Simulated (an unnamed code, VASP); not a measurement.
**TePt: VASP beside the unnamed code**

One calculation is typed for both programs; each brings its own data sets and cutoff. How far apart do they land? The cell is taken from a series of VASP runs on this material, whose earlier steps may have relaxed, scaled or displaced it; both programs get it as it stands.

Program: the unnamed code. Level of theory: plane waves, with VASP 6.6.1 beside it; relaxation of cell and atoms at LDA. Results are calculated unless marked as measured.

### 1. Set-up

Symmetry: R-3m, No. 166, trigonal system. The conventional cell has a = 3.933 Å, b = 3.933 Å, c = 19.748 Å, α = 90.00°, β = 90.00°, γ = 120.00°. Nearest to Pt lie 3 Te at 2.58 Å and 3 Pt at 2.69 Å. Te has 3 Pt at 2.58 Å nearest. Farther neighbours and most contacts between anions are not listed.

Structure file:

```cif
data_structure
_symmetry_space_group_name_H-M 'R-3m:H'
_symmetry_Int_Tables_number 166
_cell_length_a 3.9325
_cell_length_b 3.9325
_cell_length_c 19.7475
_cell_angle_alpha 90.000
_cell_angle_beta 90.000
_cell_angle_gamma 120.000
_cell_volume 264.48
loop_
_atom_site_label
_atom_site_type_symbol
_atom_site_symmetry_multiplicity
_atom_site_Wyckoff_symbol
_atom_site_fract_x
_atom_site_fract_y
_atom_site_fract_z
_atom_site_occupancy
Pt1 Pt 6 c 0.33333 0.66667 0.29664 1
Te1 Te 6 c 0.66667 0.33333 0.23427 1
```

### 2. VASP: relaxation of cell and atoms, LDA

The relaxed volume is the usual yardstick between codes: its relative difference is about their pressure difference at one cell divided by the bulk modulus.

Lines of VASP's logs that name or quote its potential files are left out.

INCAR

```
SYSTEM = TePt
PREC = Accurate
ENCUT = 450
EDIFF = 1E-06
NELM = 100
ISMEAR = 1
SIGMA = 0.15
LREAL = .FALSE.
ALGO = Normal
GGA = CA
NBANDS = 22
LORBIT = 11
LWAVE = .FALSE.
LCHARG = .FALSE.
KPAR = 4
IBRION = 2
NSW = 50
ISIF = 3
EDIFFG = -0.004
```

POSCAR

```
TePt
1.0
    1.9662686583      1.1352257391      6.5825037865
   -1.9662686583      1.1352257391      6.5825037865
    0.0000000000     -2.2704514783      6.5825037865
Pt Te
2 2
Direct
    0.6299703893      0.6299703893      0.6299703893
    0.3700296107      0.3700296107      0.3700296107
    0.9009388043      0.9009388043      0.9009388043
    0.0990611957      0.0990611957      0.0990611957
```

KPOINTS

```
Automatic mesh
0
Gamma
10 10 10
0 0 0
```

PAW data sets: Pt and Te (LDA family, release 64).

Launch:

```
mpirun -np 4 vasp_std
```

Numbers of over 12 decimals in the logs are rounded to 6 here.

What it wrote:

```text
[banner, memory and clock lines left out]
running    4 mpi-ranks, on    1 nodes
 distrk:  each k-point on    1 cores,    4 groups
 distr:  one band on    1 cores,    1 groups

 POSCAR found type information on POSCAR PtTe
 POSCAR found :  2 types and       4 ions
 LDA part: xc-table for (Slater(with rela. corr.)+CA(PZ))
 , standard interpolation
 POSCAR, INCAR and KPOINTS ok, starting setup
 FFT: planning ... GRIDC
 FFT: planning ... GRID_SOFT
 FFT: planning ... GRID
 WAVECAR not read
 entering main loop
       N       E                     dE             d eps       ncg     rms          rms(c)
DAV:   1     0.155159299021E+03    0.15516E+03   -0.13085E+04  5104   0.115E+03
DAV:   2    -0.175159836193E+02   -0.17268E+03   -0.16088E+03  6122   0.228E+02
DAV:   3    -0.246799431285E+02   -0.71640E+01   -0.70062E+01  6134   0.464E+01
DAV:   4    -0.247847567559E+02   -0.10481E+00   -0.10473E+00  6242   0.628E+00
DAV:   5    -0.247865513517E+02   -0.17946E-02   -0.17944E-02  6184   0.779E-01    0.170E+01
DAV:   6    -0.241911385890E+02    0.59541E+00   -0.16942E+00  5668   0.107E+01    0.951E+00
DAV:   7    -0.240719818809E+02    0.11916E+00   -0.37513E-01  5308   0.527E+00    0.297E+00
DAV:   8    -0.240284548917E+02    0.43527E-01   -0.12711E-01  5482   0.310E+00    0.110E+00
DAV:   9    -0.240278827140E+02    0.57218E-03   -0.14026E-02  6024   0.714E-01    0.419E-01
DAV:  10    -0.240272289031E+02    0.65381E-03   -0.33289E-03  5764   0.410E-01    0.105E-01
DAV:  11    -0.240271979493E+02    0.30954E-04   -0.14273E-04  5960   0.767E-02    0.442E-02
DAV:  12    -0.240271942928E+02    0.36565E-05   -0.18125E-05  5968   0.313E-02    0.351E-02
DAV:  13    -0.240271930520E+02    0.12408E-05   -0.22795E-06  4154   0.112E-02    0.109E-02
DAV:  14    -0.240271928147E+02    0.23727E-06   -0.10141E-06  3068   0.659E-03
   1 F= -.24027193E+02 E0= -.24026914E+02  d E =-.240272E+02
 curvature:   0.00 expect dE= 0.000E+00 dE for cont linesearch  0.000E+00
 trial: gam= 0.00000 g(F)=  0.155E-05 g(S)=  0.149E-04 ort = 0.000E+00 (trialstep = 0.100E+01)
 search vector abs. value=  0.164E-04
 bond charge predicted
       N       E                     dE             d eps       ncg     rms          rms(c)
DAV:   1    -0.240273000802E+02   -0.10703E-03   -0.23693E-03  5524   0.373E-01    0.727E-02
DAV:   2    -0.240272006782E+02    0.99402E-04   -0.43166E-04  5452   0.188E-01    0.354E-02
DAV:   3    -0.240271859705E+02    0.14708E-04   -0.33523E-05  5392   0.516E-02    0.188E-02
DAV:   4    -0.240271837340E+02    0.22365E-05   -0.73362E-06  5782   0.129E-02    0.892E-03
DAV:   5    -0.240271831588E+02    0.57517E-06   -0.16099E-06  2984   0.876E-03
   2 F= -.24027183E+02 E0= -.24026906E+02  d E =0.965591E-05
 trial-energy change:    0.000010  1 .order    0.000009   -0.000016    0.000034
 step:   0.3266(harm=  0.3266)  dis= 0.00006  next Energy=   -24.027195 (dE=-0.268E-05)
 bond charge predicted
       N       E                     dE             d eps       ncg     rms          rms(c)
DAV:   1    -0.240272481927E+02   -0.64459E-04   -0.10767E-03  5518   0.250E-01    0.492E-02
DAV:   2    -0.240272030410E+02    0.45152E-04   -0.19545E-04  5422   0.126E-01    0.226E-02
DAV:   3    -0.240271962639E+02    0.67771E-05   -0.15121E-05  5350   0.348E-02    0.136E-02
DAV:   4    -0.240271952193E+02    0.10446E-05   -0.32828E-06  5518   0.870E-03    0.651E-03
DAV:   5    -0.240271949190E+02    0.30026E-06   -0.77787E-07  2738   0.614E-03
   3 F= -.24027195E+02 E0= -.24026917E+02  d E =-.210430E-05
 curvature:  -0.16 expect dE=-0.171E-06 dE for cont linesearch -0.677E-08
 trial: gam= 0.11403 g(F)=  0.557E-07 g(S)=  0.990E-06 ort =-0.825E-06 (trialstep = 0.865E+00)
 search vector abs. value=  0.107E-05
 reached required accuracy - stopping structural energy minimisation
```

From OUTCAR (step 2):

```text
ion  position               nearest neighbor table
   1  0.630  0.630  0.630-   3 2.58   3 2.58   3 2.58   2 2.69   2 2.69   2 2.69   4 3.51   4 3.51
                             4 3.51
   2  0.370  0.370  0.370-   4 2.58   4 2.58   4 2.58   1 2.69   1 2.69   1 2.69   3 3.51   3 3.51
                             3 3.51
   3  0.901  0.901  0.901-   1 2.58   1 2.58   1 2.58   4 3.50   4 3.50   4 3.50   2 3.51   2 3.51
                             2 3.51
   4  0.099  0.099  0.099-   2 2.58   2 2.58   2 2.58   3 3.50   3 3.50   3 3.50   1 3.51   1 3.51
                             1 3.51

  LATTYP: Found a trigonal (rhomboedric) cell.
 ALAT       =     6.9630672849
 COS(alpha) =     0.8405169526

 Subroutine GETGRP returns: Found 12 space group operations
 (whereof 12 operations were pure point group operations)

The static configuration has the point symmetry D_3d.

 Found    116 irreducible k-points:

   k-points           NKPTS =    116   k-points in BZ     NKDIM =    116   number of bands    NBANDS=     22

   dimension x,y,z NGX =    48 NGY =   48 NGZ =   48
   dimension x,y,z NGXF=    96 NGYF=   96 NGZF=   96

   ENCUT  =  450.0 eV  33.07 Ry    5.75 a.u.  12.04 12.04 12.04*2*pi/ulx,y,z

   NELECT =      32.0000    total number of electrons

 k-points in reciprocal lattice and weights: Automatic mesh
   0.00000000  0.00000000  0.00000000       0.001
   0.10000000  0.00000000  0.00000000       0.006
   0.20000000  0.00000000  0.00000000       0.006
   0.30000000  0.00000000  0.00000000       0.006
   0.40000000  0.00000000 -0.00000000       0.006
   0.50000000  0.00000000 -0.00000000       0.003
   0.10000000  0.10000000  0.00000000       0.006
   0.20000000  0.10000000  0.00000000       0.012
   0.30000000  0.10000000 -0.00000000       0.012
[...]
-0.40000000  0.50000000  0.40000000       0.006
   0.50000000  0.50000000  0.50000000       0.001

 average (electrostatic) potential at core
       1 -65.4383       2 -65.4383       3 -87.0341       4 -87.0341

 E-fermi :   8.6979

 k-point     1 :       0.0000    0.0000    0.0000
  band No.  band energies     occupation
    ...
      9       5.5892      2.00000
     10       5.5892      2.00000
     11       6.7241      2.00000
     12       6.7241      2.00000
     13       6.9497      2.00000
     14       9.3287     -0.00000
     15       9.3287     -0.00000
     16       9.6434     -0.00000
     17       9.9497     -0.00000
     18      11.6265     -0.00000
    ...

 k-point     2 :       0.1000    0.0000    0.0000
  band No.  band energies     occupation
    ...
     10       5.4255      2.00000
     11       6.7072      2.00000
     12       6.7418      2.00000
     13       7.0075      2.00000
     14       8.3496      2.00494
     15       9.2767     -0.00000
     16       9.9212     -0.00000
     17      10.6137     -0.00000
     18      10.8769     -0.00000
     19      11.3368     -0.00000
    ...

 k-point     3 :       0.2000    0.0000    0.0000
  band No.  band energies     occupation
    ...
     10       5.0794      2.00000
     11       6.5807      2.00000
     12       6.6606      2.00000
     13       6.9445      2.00000
     14       7.3630      2.00000
     15       8.8999     -0.06704
     16       9.1501     -0.00017
     17      10.1275     -0.00000
     18      10.6954     -0.00000
     19      11.7461      0.00000
    ...

  Total       -0.0004289     -0.0004289     -0.0090406      0.0000000      0.0000000     -0.0000000
  in kB       -0.0077938     -0.0077938     -0.1642655      0.0000000      0.0000000     -0.0000000
  external PRESSURE =      -0.0599510 kB  Pullay stress =       0.0000000 kB

  energy-cutoff  :      450.00
  volume of cell :       88.18
      direct lattice vectors                 reciprocal lattice vectors
     1.966456414  1.135334140  6.582698413     0.254264471  0.146799661  0.050637795
    -1.966456414  1.135334140  6.582698413    -0.254264471  0.146799661  0.050637795
    -0.000000000 -2.270668279  6.582698413     0.000000000 -0.293599322  0.050637795

 POSITION                                       TOTAL-FORCE (eV/Angst)
 -----------------------------------------------------------------------------------
     -0.00000     -0.00000     12.44073        -0.000000     -0.000000      0.000518
     -0.00000     -0.00000      7.30737         0.000000      0.000000     -0.000518
     -0.00000     -0.00000     17.79176         0.000000      0.000000     -0.000556
     -0.00000     -0.00000      1.95633        -0.000000     -0.000000      0.000556
 -----------------------------------------------------------------------------------
    total drift:                               -0.000000     -0.000000      0.000000

  FREE ENERGIE OF THE ION-ELECTRON SYSTEM (eV)
  ---------------------------------------------------
  free  energy   TOTEN  =       -24.0271949190 eV

  energy  without entropy=      -24.0263605206  energy(sigma->0) =      -24.02691679

 reached required accuracy - stopping structural energy minimisation

 total charge
# of ion       s       p       d       tot
------------------------------------------
    1        0.699   0.610   8.164   9.472
    2        0.699   0.610   8.164   9.472
    3        1.398   1.865   0.098   3.362
    4        1.398   1.865   0.098   3.362
--------------------------------------------------
tot          4.194   4.950  16.525  25.669

[... 3 further parts left out ...]
```

CONTCAR:

```
TePt
   1.00000000000000
     1.9664564135491580    1.1353341396436289    6.5826984126003056
    -1.9664564135491580    1.1353341396436289    6.5826984126003056
    -0.0000000000000000   -2.2706682793872703    6.5826984126003056
  Pt              Te
     2     2
Direct
     0.6299709043731735    0.6299709043731735    0.6299709043731735
     0.3700290956268265    0.3700290956268265    0.3700290956268265
     0.9009356455592716    0.9009356455592716    0.9009356455592716
     0.0990643544407284    0.0990643544407284    0.0990643544407284
```

The run keeps the 12 symmetry operations of its start, so it cannot find a distortion of lower symmetry.

[end of part 1 of 2]

[Lines on the potential files, build, host, timing and source positions are cut from VASP's logs without a mark.]

[Logs are printed without paths, hosts, clocks, repeated set-up lines and the standing remarks that a program may print on its own settings, such as how far it seeks lower states.]

[Hosts, paths, dates, database ids (printed as entryN), source tags and the programs' standing remarks are cut or masked in the printed files.]
